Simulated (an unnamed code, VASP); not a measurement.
# Ta2O5: VASP beside the unnamed code, part 2 of 2

One calculation is typed for both programs; each brings its own data sets. How far apart do they land? The cell is taken from a series of runs on this material, whose earlier steps may have relaxed, scaled, displaced or heated it; both programs get it as it stands.

VASP 6.6.1 and the unnamed code.

So far. Step 2 (VASP: single point, LDA, spin-orbit coupling): The run ends at a pressure of -4.45 GPa, with forces up to 0.13 eV/Å.

### 3. The unnamed code: single point, LDA, spin-orbit coupling

Level of this step: the unnamed code beside VASP: Kohn-Sham DFT, plane waves, LDA, spin-orbit coupling (unnamed code).

The unnamed code runs on its PAW fully relativistic soft_1 files.

The same cell, functional (in two slightly different forms) and mesh now go to the unnamed code, which takes its cutoff from its data sets.

Input file input.yaml:

```yaml
crystal:
  lattice:
    - [3.8414080139, 0.0, 0.0]
    - [0.0, 3.86271575, 0.0]
    - [-1.8189421445, 0.0, 6.5289594201]
  atoms:
    - { symbol: Ta, position: [0.64953073, 0.0, 0.79131453] }
    - { symbol: Ta, position: [0.35046927, 0.0, 0.20868547] }
    - { symbol: O, position: [0.6621243, 0.5, 0.79832929] }
    - { symbol: O, position: [0.3378757, 0.5, 0.20167071] }
    - { symbol: O, position: [0.18976057, 0.0, 0.87062125] }
    - { symbol: O, position: [0.81023943, 0.0, 0.12937875] }
    - { symbol: O, position: [0.5, 0.0, 0.5] }
kpoints:
  mp_grid: { grid: [6, 6, 4] }
  band_path:
    path:
      - [0.0, 0.0, 0.0]
      - [0.0, 0.5, 0.0]
      - [0.0, 0.5, 0.5]
      - [0.0, 0.0, 0.5]
      - [-0.5, 0.0, 0.5]
      - [-0.5, 0.5, 0.5]
      - [-0.5, 0.5, 0.0]
      - [-0.5, 0.0, 0.0]
    npoints: 1
hamiltonian:
  xc: lda
  pseudopotentials: { kind: paw_fr, paw: { folder: soft_1 }, xc_functional: pbe }
scf:
  occupations: { method: fixed }
  n_extra_bands: 12
magnetization:
  noncollinear: true
  spin_orbit: true
output:
  eigenvalues: true
```

Command:

```bash
$ dft run input.yaml --threads 3 --pin off --max-ram 92160MiB --backend cuda --events-out ev --progress --plain --runs-dir out --devices 1 --max-vram 13GiB
```

Numbers of over 12 decimals in the logs are rounded to 6 here.

Output:

```text
scf.n_extra_bands = 12 over 56 filled bands (N_el = 56.0): the run solves 68 bands
GPUs: using 1 of 1 available (devices: 1).
Engine: dft, x86_64-unknown-linux-gnu
Pseudopotentials: kind: paw_fr
Pseudopotential: Ta, paw, valence charge 13, recommended cutoff 420 eV (normal), soft_1/Ta.paw
Pseudopotential: O, paw, valence charge 6, recommended cutoff 420 eV (normal), soft_1/O.paw
Functional definition: SPW92
  exchange = slater_x
  correlation = pw_c
non-collinear run that drives no moment, with spin-orbit: no starting moment large enough to seed its density (crystal.atoms[].spin), no starting occupations that ask for one, no magnetisation constraint and no magnetic field, so the semilocal B_xc is pinned to zero
device memory: the entry about to start is reckoned to put 4.5 GiB on a device that reports 54.4 GiB free (of which the cap on the GPU budget leaves the run 13.0 GiB)
GPU FFT provider: cuFFT
GPU libraries: cuBLAS 13.8.2, cuFFT 12.4.0, cuSOLVER 12.3.4
Crystal: 7 atoms, lattice volume = 96.878 Å³
Basis set: ecut = 420 eV, 1913 PW (Γ)
Bands: 68, of which v1, the nominal top of the filled ones, is band 56 counted from 1 (55 counted from 0)
Symmetry: 4 space group operations + 4 with time reversal
Magnetic group: BNS 10.43 (UNI 50), of the structure as read, at distance tolerance 4.6e-5 Å
k-points: 56 of 144
Projection manifold: j_resolved (fully-relativistic pseudo-atomic orbitals)
Non-local potential: Ta, projectors of the file, resolved by j, l = 0: 3, l = 1: 4, l = 2: 4, l = 3: 2
Non-local potential: O, projectors of the file, resolved by j, l = 0: 2, l = 1: 4, l = 2: 2
PAW form: soft (Blöchl's): semilocal exchange-correlation on the pseudo side does not see the compensation charge
PAW frozen core: Ta, regenerated for the run's functional, and the local potential with it (the file was generated under x = pbe(κ = 0.804, μ = 0.219515), c = pbe(β = 0.066725))
PAW frozen core: O, regenerated for the run's functional, and the local potential with it (the file was generated under x = pbe(κ = 0.804, μ = 0.219515), c = pbe(β = 0.066725))
PAW one-centre angular grid: Ta, 590 points (default); XC on 64 Gauss nodes
PAW one-centre angular grid: O, 110 points (default); XC on 64 Gauss nodes
Initial density: superposition of atomic densities (chi_scale 0.1, normalization cell, long waves kept (reshape's long-wave potential 0.02 eV rms))
Initial wavefunctions: pseudopotential atomic-orbital guess
GPU buffer pool allocated for 34992 grid points (all kernels)
GPU transforms: local potential and band sums: pruned to the plane-wave sphere, on 25×25×45
Functional: x = slater, c = lda
SCF iter   1: F=—  HF=-22194.653091 eV  |F-HF|=—  |Δ(HF+E_count)|=         —  Δρ=6.28e-2  dr2=3.45e0  dr2_m=0.00e0 (ungated)  ethr=3.10e-3  |M|=0.00e0 ∫|m|=0.00e0 μB  |m|>n=0.0e0 m-floor=0.0e0 τ_xc=0.0e0  β_m=0.30  ⟨swp⟩=4.9  Hψ=8254  notcnv=0  defer=392
preconditioner: auto → Resta (q_TF=auto, 2.490 Å⁻¹)  ε∞=5.4  [insulator: Δε(μ)=2.587 eV  Ē_g=11.362 eV  n_scr=26 (ndim 8)  ℏωp=23.9 eV  f_vac=0.085  ε∞_Penn≈5.4]
spin=Noncollinear: Resta preconditioning applied to the charge; magnetization (m_x, m_y, m_z) channels mix plain (no charge-response kernel on spin).
SCF iter   2: F=—  HF=-22194.150526 eV  |F-HF|=—  |Δ(HF+E_count)|=   5.03e-1  Δρ=3.91e-2  dr2=1.22e0  dr2_m=0.00e0 (ungated)  ethr=3.10e-3  |M|=0.00e0 ∫|m|=0.00e0 μB  |m|>n=0.0e0 m-floor=0.0e0 τ_xc=0.0e0  β_m=0.47  ⟨swp⟩=2.8  Hψ=3226  notcnv=0  defer=396
SCF iter   3: F=—  HF=-22193.887252 eV  |F-HF|=—  |Δ(HF+E_count)|=   2.63e-1  Δρ=1.59e-2  dr2=2.53e-1  dr2_m=0.00e0 (ungated)  ethr=2.18e-3  |M|=0.00e0 ∫|m|=0.00e0 μB  |m|>n=0.0e0 m-floor=0.0e0 τ_xc=0.0e0  β_m=0.60  ⟨swp⟩=3.0  Hψ=2934  notcnv=0  defer=440
SCF iter   4: F=—  HF=-22193.818445 eV  |F-HF|=—  |Δ(HF+E_count)|=   6.88e-2  Δρ=3.82e-3  dr2=1.90e-2  dr2_m=0.00e0 (ungated)  ethr=4.52e-4  |M|=0.00e0 ∫|m|=0.00e0 μB  |m|>n=0.0e0 m-floor=0.0e0 τ_xc=0.0e0  β_m=0.75  ⟨swp⟩=2.4  Hψ=3352  notcnv=0  defer=442
SCF iter   5: F=—  HF=-22193.819599 eV  |F-HF|=—  |Δ(HF+E_count)|=   1.15e-3  Δρ=2.93e-3  dr2=8.56e-3  dr2_m=0.00e0 (ungated)  ethr=3.39e-5  |M|=0.00e0 ∫|m|=0.00e0 μB  |m|>n=0.0e0 m-floor=0.0e0 τ_xc=0.0e0  β_m=0.71  ⟨swp⟩=2.2  Hψ=2837  notcnv=0  defer=448
SCF iter   6: F=—  HF=-22193.819496 eV  |F-HF|=—  |Δ(HF+E_count)|=   1.03e-4  Δρ=6.09e-4  dr2=4.89e-4  dr2_m=0.00e0 (ungated)  ethr=1.53e-5  |M|=0.00e0 ∫|m|=0.00e0 μB  |m|>n=0.0e0 m-floor=0.0e0 τ_xc=0.0e0  β_m=0.86  ⟨swp⟩=2.0  Hψ=2798  notcnv=0  defer=448
SCF iter   7: F=—  HF=-22193.820049 eV  |F-HF|=—  |Δ(HF+E_count)|=   5.54e-4  Δρ=1.21e-4  dr2=1.93e-5  dr2_m=0.00e0 (ungated)  ethr=8.72e-7  |M|=0.00e0 ∫|m|=0.00e0 μB  |m|>n=0.0e0 m-floor=0.0e0 τ_xc=0.0e0  β_m=0.93  ⟨swp⟩=2.1  Hψ=2445  notcnv=0  defer=424
SCF iter   8: F=—  HF=-22193.819803 eV  |F-HF|=—  |Δ(HF+E_count)|=   2.46e-4  Δρ=3.49e-5  dr2=1.61e-6  dr2_m=0.00e0 (ungated)  ethr=3.45e-8  |M|=0.00e0 ∫|m|=0.00e0 μB  |m|>n=0.0e0 m-floor=0.0e0 τ_xc=0.0e0  β_m=0.96  ⟨swp⟩=2.0  Hψ=2488  notcnv=0  defer=374
SCF iter   9: F=-22193.819806 eV  HF=-22193.819806 eV  |F-HF|=9.38e-9  |Δ(HF+E_count)|=   2.68e-6  Δρ=8.45e-6  dr2=7.22e-8  dr2_m=0.00e0 (ungated)  ethr=1.79e-10  |M|=0.00e0 ∫|m|=0.00e0 μB  |m|>n=0.0e0 m-floor=0.0e0 τ_xc=0.0e0  ⟨swp⟩=10.5  Hψ=8196  notcnv=0
SCF 1 converged in 9 iterations: F = -22193.819806 eV  dr2 = 7.22e-8
  greatest PAW one-centre occupation: 0.999 electrons in one spin orbital (limit 2), on the Ta atom at site 1 (counted from 0), in its partial waves of l = 0
device memory: the entry about to start is reckoned to put 3.1 GiB on a device that reports 53.7 GiB free (of which the cap on the GPU budget leaves the run 13.0 GiB)
NSCF: frozen V_eff on 8 k-points
SCF converged after 9 iterations
Magnetization: |M| = 0.0000 μB,  M = (+0.0000, +0.0000, +0.0000) μB
Absolute magnetization: 0.0000 μB (∫|m|)
  site 0: m = (+0.0000, +0.0000, +0.0000) μB, |m| = 0.0000 μB  (R = 0.78 Å)
  site 1: m = (+0.0000, +0.0000, +0.0000) μB, |m| = 0.0000 μB  (R = 0.78 Å)
  site 2: m = (+0.0000, +0.0000, +0.0000) μB, |m| = 0.0000 μB  (R = 0.80 Å)
  site 3: m = (+0.0000, +0.0000, +0.0000) μB, |m| = 0.0000 μB  (R = 0.80 Å)
  site 4: m = (+0.0000, +0.0000, +0.0000) μB, |m| = 0.0000 μB  (R = 0.82 Å)
  site 5: m = (+0.0000, +0.0000, +0.0000) μB, |m| = 0.0000 μB  (R = 0.82 Å)
  site 6: m = (+0.0000, +0.0000, +0.0000) μB, |m| = 0.0000 μB  (R = 0.78 Å)
Free energy (F): -22193.819806 eV
Harris-Foulkes:  -22193.819806 eV  (|F-HF|=9.38e-9)
Internal energy: -22193.819806 eV  (E = F + TS)
E sigma→0 (E₀):  -22193.819806 eV
Fermi energy:    6.639726 eV
--- Per-component energies (eV) ---
  E_band       = -574.704304
  E_kinetic    = 1600.468816
  E_local      = -4419.083241  (includes V_loc(G=0)·N_el)
  E_nonlocal   = 266.817369
  E_hartree    = 1663.259967
  E_xc         = -977.948307
  E_vxc        = -906.933300  (∫ρ·V_xc dr)
  E_paw        = -16916.329293  (= ΣΔE_a)
  E_vpaw       = -442.497741  (= ΣTr[D̂ρ^β])
  E_aug_tail   = 0.004168  (compensation charges beyond the density's cutoff)
  E_ewald      = -3412.031471
  E_core_change = 1.022187  (= ΣΔE_core)
  E_smearing   = -0.000000  (= −TS)
  E_closure    = -0.000000  (closes the sum)
  Σ components = -22193.819806   (vs F -22193.819806, Δ=0.00e0)
--- Band table (eV; the first three rows and the last of 56) ---
  k-point 0: bands = [... 52 lower, 5.9860, 5.9860, 6.0362, 6.0362, 8.7996, 8.7996, 9.1063, 9.1063, ... 8 higher]
  k-point 1: bands = [... 52 lower, 5.9262, 5.9262, 5.9548, 5.9548, 8.7638, 8.7638, 9.1660, 9.1660, ... 8 higher]
  k-point 2: bands = [... 52 lower, 5.8088, 5.8088, 5.8575, 5.8575, 8.7355, 8.7355, 9.2338, 9.2338, ... 8 higher]
  k-point 55: bands = [... 52 lower, 6.5137, 6.5137, 6.6397, 6.6397, 9.7197, 9.7197, 11.5728, 11.5728, ... 8 higher]
```

It took 10 s on 1 × NVIDIA H100 80GB HBM3 (shared by up to 6 runs) with 3 threads of AMD EPYC 7R13 (Zen 3), shared host; peak memory 0.94 GiB.

### 4. Differences

Known differences besides the potentials themselves: spin-orbit coupling enters by fully relativistic files in the unnamed code and inside the spheres in VASP; fixed occupations in the unnamed code, narrow Gaussian smearing in VASP; the data sets hold 56 valence electrons in the unnamed code (on its PAW fully relativistic soft_1 files) and 52 in VASP; the cutoff is 420 eV in the unnamed code and 520 eV in VASP; VASP's log shows a relativistic correction to its local exchange, the unnamed code's none. Total energies have different zeros and are not compared.

The two programs side by side:

```tsv
quantity	unnamed code	VASP	difference
gap on the k mesh (eV)	2.096	2.007	+0.089
```

A gap on the mesh is an upper bound, since the band edges may lie between its points.

### 5. Further runs

Further runs change the set-up of one program: the unnamed code's method, potentials or start, or VASP's data sets, cutoff or form of LDA. The table gives that difference for each run.

```tsv
run	gap on the k mesh (eV)
as above	0.089
VASP with the data sets Ta_sv_GW and O	0.050
```

### 6. Results

| Quantity | Value |
| --- | --- |
| difference in gap on the k mesh (single point, LDA, spin-orbit coupling) | 0.089 eV |

What this shows: The difference in gap on the k mesh is 0.089 eV (single point, LDA, spin-orbit coupling), beyond the 0.08 eV picked in this series as the mark of a large difference. The data sets hold unlike numbers of valence electrons (56 in the unnamed code and 52 in VASP), so part of the differences may come from the potentials. Single point, LDA, spin-orbit coupling, VASP with the data sets Ta_sv_GW and O: the difference in gap on the k mesh goes from 0.089 to 0.050 eV. How closely two codes agree says nothing of how well the functional describes the real material.

[Lines on the potential files, build, host, timing and source positions are cut from VASP's logs without a mark.]

[Logs are printed without paths, hosts, clocks, repeated set-up lines and the standing remarks that a program may print on its own settings, such as how far it seeks lower states.]

[Hosts, paths, dates, database ids (printed as entryN), source tags and the programs' standing remarks are cut or masked in the printed files.]

[VASP runs that did not converge can be left out without a line of their own.]
